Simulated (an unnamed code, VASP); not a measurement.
# Cross-check of HfS2 between VASP and the unnamed code, part 2 of 2

One calculation is typed for both programs; each brings its own data sets. How far apart do they land? The cell is taken from a series of runs on this material, whose earlier steps may have relaxed, scaled, displaced or heated it; both programs get it as it stands.

VASP 6.6.1 and the unnamed code.

So far: The structure; VASP: zone-centre phonons, PBE with D3(BJ).

## Step 3: unnamed code: zone-centre phonons, PBE with D3(BJ)

Level of this step: the unnamed code beside VASP: Kohn-Sham DFT, plane waves, PBE with D3(BJ) (unnamed code).

The unnamed code runs on its PAW soft_1 files.

The same cell, functional and mesh now go to the unnamed code, which takes its cutoff from its data sets.

File input.yaml:

```yaml
crystal:
  lattice:
    - [3.7499039172, 0.0, 0.0]
    - [-1.8749519586, 3.2475120541, 0.0]
    - [0.0, 0.0, 5.6701727292]
  atoms:
    - { symbol: S, position: [0.6666666667, 0.3333333333, 0.7550054658] }
    - { symbol: S, position: [0.3333333333, 0.6666666667, 0.2449945342] }
    - { symbol: Hf, position: [0.0, 0.0, 0.0] }
kpoints:
  mp_grid: { grid: [12, 12, 8] }
hamiltonian:
  xc: pbe
  dispersion: d3bj
  pseudopotentials: { kind: paw, paw: { folder: soft_1 } }
scf:
  occupations: { method: fixed }
output:
  eigenvalues: true
phonons:
  method: dfpt
  dielectric: true
  rigid_motions: translations
```

Run with:

```console
dft run input.yaml --threads 4 --pin off --max-ram 10240MiB --backend cpu --events-out ev --progress --plain --runs-dir out
```

Numbers of over 12 decimals in the logs are rounded to 6 here.

What it wrote:

```text
Engine: dft, aarch64-unknown-linux-gnu
Pseudopotentials: kind: paw
Pseudopotential: S, paw, valence charge 6, recommended cutoff 420 eV (normal), soft_1/S.paw
Pseudopotential: Hf, paw, valence charge 26, recommended cutoff 420 eV (normal), soft_1/Hf.paw
Functional definition: PBE
  parameter kappa = 0.804
  parameter beta = 0.066725
  exchange = pbe_x(kappa = kappa, mu = beta*pi^2/3)
  correlation = pbe_c(beta = beta)
Crystal: 3 atoms, lattice volume = 69.051 Å³
Basis set: ecut = 420 eV, 1375 PW (Γ), exchange–correlation on 54×54×80 points (8 copies of the dense FFT grid, shifted against one another)
Bands: 23, of which v1, the nominal top of the filled ones, is band 19 counted from 1 (18 counted from 0)
Symmetry: 12 space group operations
k-points: 320 of 1152 (irreducible under 2 space group operations, time reversal used)
Non-local potential: S, projectors of the file, l = 0: 2, l = 1: 2, l = 2: 1
Non-local potential: Hf, projectors of the file, l = 0: 3, l = 1: 2, l = 2: 2, l = 3: 3
PAW form: soft (Blöchl's): semilocal exchange-correlation on the pseudo side does not see the compensation charge
PAW one-centre angular grid: S, 110 points (default); XC on 64 Gauss nodes
PAW one-centre angular grid: Hf, 590 points (default); XC on 64 Gauss nodes
Initial density: superposition of atomic densities (chi_scale 0.1, normalization cell, long waves kept (reshape's long-wave potential 0.05 eV rms))
Initial wavefunctions: pseudopotential atomic-orbital guess
Functional: x = pbe(κ = 0.804, μ = 0.219515), c = pbe(β = 0.066725)
SCF iter   1: F=—  HF=-17533.005095 eV  |F-HF|=—  |Δ(HF+E_count)|=         —  Δρ=5.39e-2  dr2=4.75e0  ethr=3.10e-3  ⟨swp⟩=4.8  Hψ=28909  notcnv=0  defer=546
preconditioner: auto → Resta (q_TF=auto, 2.470 Å⁻¹)  ε∞=5.0  [insulator: Δε(μ)=0.667 eV  Ē_g=12.256 eV  n_scr=22 (ndim 8)  ℏωp=24.5 eV  f_vac=0.021  ε∞_Penn≈5.0]
SCF iter   2: F=—  HF=-17532.056969 eV  |F-HF|=—  |Δ(HF+E_count)|=   9.48e-1  Δρ=2.31e-2  dr2=5.53e-1  ethr=3.10e-3  ⟨swp⟩=3.0  Hψ=15955  notcnv=0  defer=563
SCF iter   3: F=—  HF=-17531.923410 eV  |F-HF|=—  |Δ(HF+E_count)|=   1.34e-1  Δρ=1.07e-2  dr2=1.01e-1  ethr=1.45e-3  ⟨swp⟩=2.0  Hψ=12827  notcnv=0  defer=612
SCF iter   4: F=—  HF=-17531.903482 eV  |F-HF|=—  |Δ(HF+E_count)|=   1.99e-2  Δρ=5.04e-3  dr2=1.66e-2  ethr=2.65e-4  ⟨swp⟩=2.0  Hψ=14113  notcnv=0  defer=617
SCF iter   5: F=—  HF=-17531.906057 eV  |F-HF|=—  |Δ(HF+E_count)|=   2.58e-3  Δρ=1.61e-3  dr2=2.02e-3  ethr=4.37e-5  ⟨swp⟩=2.0  Hψ=12736  notcnv=0  defer=635
SCF iter   6: F=—  HF=-17531.907291 eV  |F-HF|=—  |Δ(HF+E_count)|=   1.23e-3  Δρ=3.97e-4  dr2=1.36e-4  ethr=5.32e-6  ⟨swp⟩=2.0  Hψ=12805  notcnv=0  defer=635
SCF iter   7: F=—  HF=-17531.907550 eV  |F-HF|=—  |Δ(HF+E_count)|=   2.59e-4  Δρ=1.17e-4  dr2=1.81e-5  ethr=3.58e-7  ⟨swp⟩=2.0  Hψ=13555  notcnv=0  defer=467
SCF iter   8: F=—  HF=-17531.907584 eV  |F-HF|=—  |Δ(HF+E_count)|=   3.33e-5  Δρ=2.86e-5  dr2=6.35e-7  ethr=4.76e-8  ⟨swp⟩=2.0  Hψ=12161  notcnv=0  defer=321
SCF iter   9: F=—  HF=-17531.907585 eV  |F-HF|=—  |Δ(HF+E_count)|=   1.88e-6  Δρ=8.33e-6  dr2=7.05e-8  ethr=1.67e-9  ⟨swp⟩=2.2  Hψ=13868  notcnv=0  defer=130
SCF iter  10: F=—  HF=-17531.907586 eV  |F-HF|=—  |Δ(HF+E_count)|=   1.69e-7  Δρ=2.66e-6  dr2=9.04e-9  ethr=1.85e-10  ⟨swp⟩=2.0  Hψ=12466  notcnv=0  defer=131
SCF iter  11: F=—  HF=-17531.907586 eV  |F-HF|=—  |Δ(HF+E_count)|=   9.62e-9  Δρ=1.17e-6  dr2=1.91e-9  ethr=2.38e-11  ⟨swp⟩=2.0  Hψ=12168  notcnv=0  defer=131
SCF iter  12: F=-17531.907586 eV  HF=-17531.907586 eV  |F-HF|=5.82e-11  |Δ(HF+E_count)|=  5.82e-11  Δρ=2.72e-7  dr2=6.10e-11  ethr=1.00e-12  ⟨swp⟩=10.1  Hψ=54686  notcnv=0
SCF 1 converged in 12 iterations: F = -17531.907586 eV  dr2 = 6.10e-11
  greatest PAW one-centre occupation: 0.999 electrons in one spin orbital (limit 2), on the Hf atom at site 2 (counted from 0), in its partial waves of l = 0
DFPT response loops at Γ: preconditioner auto → Resta (q_TF=auto, 2.470 Å⁻¹)  ε∞=7.5 (no band partly filled); β = 1.00, the filter's whole step (`scf.mixing.beta` (0.50) is not read by the response loops at its default; to damp them type it under 1.00, their step now; it binds the ground state too); Broyden in place of MSR1
── the response to a field inside a basis, on 12×12×8 k-points: an SCF that follows is theirs, and a resumed run solves both again ──
Bands: 20, of which v1, the nominal top of the filled ones, is band 19 counted from 1 (18 counted from 0)
k-points: 312 of 1152 (irreducible under 4 space group operations)
Initial density: handed on by an earlier stage of this run
Initial wavefunctions: pseudopotential atomic-orbital guess (no wavefunctions were taken with the density)
Eigensolver: Dense (312 Hₖ)
SCF iter   1: F=—  HF=-17531.903062 eV  |F-HF|=—  |Δ(HF+E_count)|=         —  Δρ=1.06e-4  dr2=1.12e-6  ethr=1.00e-1
preconditioner: auto → Resta (q_TF=auto, 2.470 Å⁻¹)  ε∞=6.8  [insulator: Δε(μ)=1.137 eV  Ē_g=10.123 eV  n_scr=22 (ndim 8)  ℏωp=24.5 eV  f_vac=0.061  ε∞_Penn≈6.8]
SCF iter   2: F=—  HF=-17531.903061 eV  |F-HF|=—  |Δ(HF+E_count)|=   5.58e-7  Δρ=7.04e-5  dr2=1.59e-6  ethr=2.95e-9
SCF iter   3: F=—  HF=-17531.903062 eV  |F-HF|=—  |Δ(HF+E_count)|=   2.67e-7  Δρ=3.66e-5  dr2=2.32e-7  ethr=2.95e-9
SCF iter   4: F=-17531.903062 eV  HF=-17531.903062 eV  |F-HF|=3.69e-8  |Δ(HF+E_count)|=   2.54e-7  Δρ=1.42e-5  dr2=4.35e-8  ethr=6.11e-10
SCF 1 converged in 4 iterations: F = -17531.903062 eV  dr2 = 4.35e-8
DFPT response loops at Γ: preconditioner auto → Resta (q_TF=auto, 2.470 Å⁻¹)  ε∞=7.3 (no band partly filled); β = 1.00, the filter's whole step (`scf.mixing.beta` (0.50) is not read by the response loops at its default; to damp them type it under 1.00, their step now; it binds the ground state too); Broyden in place of MSR1
SCF converged after 12 iterations
Free energy (F): -17531.907586 eV
Harris-Foulkes:  -17531.907586 eV  (|F-HF|=5.82e-11)
Internal energy: -17531.907586 eV  (E = F + TS)
E sigma→0 (E₀):  -17531.907586 eV
Fermi energy:    8.366493 eV
--- Per-component energies (eV) ---
  E_band       = -248.361878
  E_kinetic    = 613.798394
  E_local      = -9316.723630  (includes V_loc(G=0)·N_el)
  E_nonlocal   = 129.690997
  E_hartree    = 4410.472070
  E_xc         = -443.086239
  E_vxc        = -418.481837  (∫ρ·V_xc dr)
  E_paw        = -8914.203095  (= ΣΔE_a)
  E_vpaw       = -77.590523  (= ΣTr[D̂ρ^β])
  E_aug_tail   = 0.000076  (compensation charges beyond the density's cutoff)
  E_ewald      = -4010.898936
  E_disp       = -0.957224  (pairwise vdW)
  E_smearing   = -0.000000  (= −TS)
  E_closure    = -0.000000  (closes the sum)
  Σ components = -17531.907586   (vs F -17531.907586, Δ=0.00e0)
--- Band table (eV; the first three rows and the last of 320) ---
  k-point 0: bands = [... 15 lower, 5.1370, 7.8759, 7.8759, 8.3665, 9.9679, 9.9679, 10.7984, 13.4165]
  k-point 1: bands = [... 15 lower, 5.1448, 7.8503, 7.8503, 8.1047, 9.9590, 9.9590, 10.8187, 13.4878]
  k-point 2: bands = [... 15 lower, 5.1639, 7.4896, 7.7890, 7.7890, 9.9369, 9.9369, 10.8415, 13.6703]
  k-point 319: bands = [... 15 lower, 5.3386, 5.8498, 6.4244, 6.9923, 10.5559, 10.9375, 11.6800, 13.4279]
--- Phonons (Γ-DFPT): 4 representative perturbations + reference, on 320 of 1152 k-points (Σ response iterations 15) ---
  k mesh reduced under 2 symmetry operations, with k and −k counted as one. Each operation leaves every solved perturbation unchanged. A smaller set is not considered because the run solves the response to a homogeneous field
  ASR residual: 7.861e-5 → 0.000e0 eV/Å²; symmetrization residual: 7.624e-5 eV/Å²
  pairwise dispersion correction: d3bj (s6 = 1.0, s8 = 0.7875, a1 = 0.4289, a2_bohr = 4.4407), with the weights of each atom's references fixed at the reference crystal's, and the forces and stress that the weights' published response gives there kept as a pressure on the atom's counted neighbours (hamiltonian.dispersion)
  ASR residual per site (eV/Å²): 3.21e-6 3.21e-6 7.86e-5
  Γ frequencies (cm⁻¹): 0.00 0.00 0.00 138.02 138.02 254.55 254.55 275.12 309.02
  ε∞ (high-frequency dielectric tensor):
        9.771174    -0.000000     0.000000
        0.000000     9.771174     0.000000
        0.000000     0.000000     5.062010
  ε⁰ (static dielectric tensor: ions relaxed, cell fixed):
       46.049037    -0.000000     0.000000
       -0.000000    46.049037     0.000000
        0.000000     0.000000     5.783947
  ε⁰ − ε∞ (ionic part):
       36.277863    -0.000000     0.000000
       -0.000000    36.277863     0.000000
        0.000000     0.000000     0.721937
  softest optical mode at Γ: 138.02 cm⁻¹; the repairs (sum rule, projections) moved no ω² at Γ by more than (2.44 cm⁻¹)²
  Born effective charges Z* (e; rows j = field, columns β = displacement):
    site 0:
        -3.38190    0.00000   -0.00000
        -0.00000   -3.38190   -0.00000
        -0.00000   -0.00000   -0.95096
    site 1:
        -3.38190    0.00000   -0.00000
         0.00000   -3.38190   -0.00000
        -0.00000   -0.00000   -0.95096
    site 2:
         6.76379   -0.00000    0.00000
         0.00000    6.76379    0.00000
         0.00000    0.00000    1.90192
  Z* charge neutrality: 1.828e-3 e pre-enforcement
  solved inside a basis spanned on kpoints, on 12×12×8 k-points, its susceptibility summed on 16×16×10: ε∞ is read to err by 2.8e-2, Z* by 2.8e-2 e (field_mesh: kpoints solves on kpoints); Z* is corrected for what the basis lacks
  optical modes at Γ without the LO–TO term, one row a degenerate level:
      ω (cm⁻¹)  modes    IR ((D/Å)²/amu)
        138.02      2            44.7483
        254.55      2             0.0000
        275.12      1             1.7691
        309.02      1             0.0000
  optical modes at Γ + LO–TO along q̂ = [1.0000, 0.0000, 0.0000]:
      ω (cm⁻¹)  modes    IR ((D/Å)²/amu)
        138.02      1            22.3742
        254.55      2             0.0000
[...]
optical modes at Γ + LO–TO along q̂ = [0.0000, 1.0000, 0.0000]:
      ω (cm⁻¹)  modes    IR ((D/Å)²/amu)
[...]
254.55      2             0.0000
        275.12      1             1.7691
        299.63      1            22.3742
        309.02      1             0.0000
  optical modes at Γ + LO–TO along q̂ = [0.0000, 0.0000, 1.0000]:
      ω (cm⁻¹)  modes    IR ((D/Å)²/amu)
        138.02      2            44.7483
        254.55      2             0.0000
        294.08      1             1.7691
        309.02      1             0.0000
```

Elapsed: 2.2 min, on 4 threads of Arm Neoverse V2, shared host; peak memory 2.1 GiB.

The column dr2 measures how far the density is from self-consistency, as an energy; F and HF (Harris–Foulkes) agree once it is small.

## Step 4: Comparison

Known differences besides the potentials themselves: fixed occupations in the unnamed code, narrow Gaussian smearing in VASP; the data sets hold 38 valence electrons in the unnamed code (on its PAW soft_1 files) and 22 in VASP; the cutoff is 420 eV in the unnamed code and 500 eV in VASP; the unnamed code takes the dispersion share of the force constants at frozen C6 weights, VASP differentiates the full forces; VASP uses finite displacements, the unnamed code perturbation theory. Total energies have different zeros and are not compared.

Both answers:

```
                  quantity  unnamed  VASP  difference
optical mode 1 to 2 (cm⁻¹)   138.0  134.9     +2.31 %
optical mode 3 to 4 (cm⁻¹)   254.6  253.3     +0.50 %
     optical mode 5 (cm⁻¹)   275.1  275.2     -0.04 %
     optical mode 6 (cm⁻¹)   309.0  309.0     +0.02 %
```

Modes are paired by rising frequency, not by their patterns, so a pair may set unlike modes beside each other; they are those without the splitting of longitudinal modes.

## Step 5: Summary of results

```json
{"r.m.s. difference of the optical zone-centre modes, each program's sorted by frequency (zone-centre phonons, PBE with D3(BJ))": "1.9 cm⁻¹", "difference in optical mode 1 to 2 (zone-centre phonons, PBE with D3(BJ))": "+2.3 %"}
```

In words: The r.m.s. difference of the optical zone-centre modes, each program's sorted by frequency is 1.9 cm⁻¹ (zone-centre phonons, PBE with D3(BJ)). The data sets hold unlike numbers of valence electrons (38 in the unnamed code and 22 in VASP), so part of the differences may come from the potentials. Among the rows given in per cent, the largest difference of the zone-centre phonons, PBE with D3(BJ) pair is in optical mode 1 to 2, +2.3 %. Such differences can come from data sets, numerical settings and the points named under the comparisons, not from the functional's error against experiment.

[Lines on the potential files, build, host, timing and source positions are cut from VASP's logs without a mark.]

[Logs are printed without paths, hosts, clocks, repeated set-up lines and the standing remarks that a program may print on its own settings, such as how far it seeks lower states.]

[Hosts, paths, dates, database ids (printed as entryN), source tags and the programs' standing remarks are cut or masked in the printed files.]

[VASP runs that did not converge can be left out without a line of their own.]
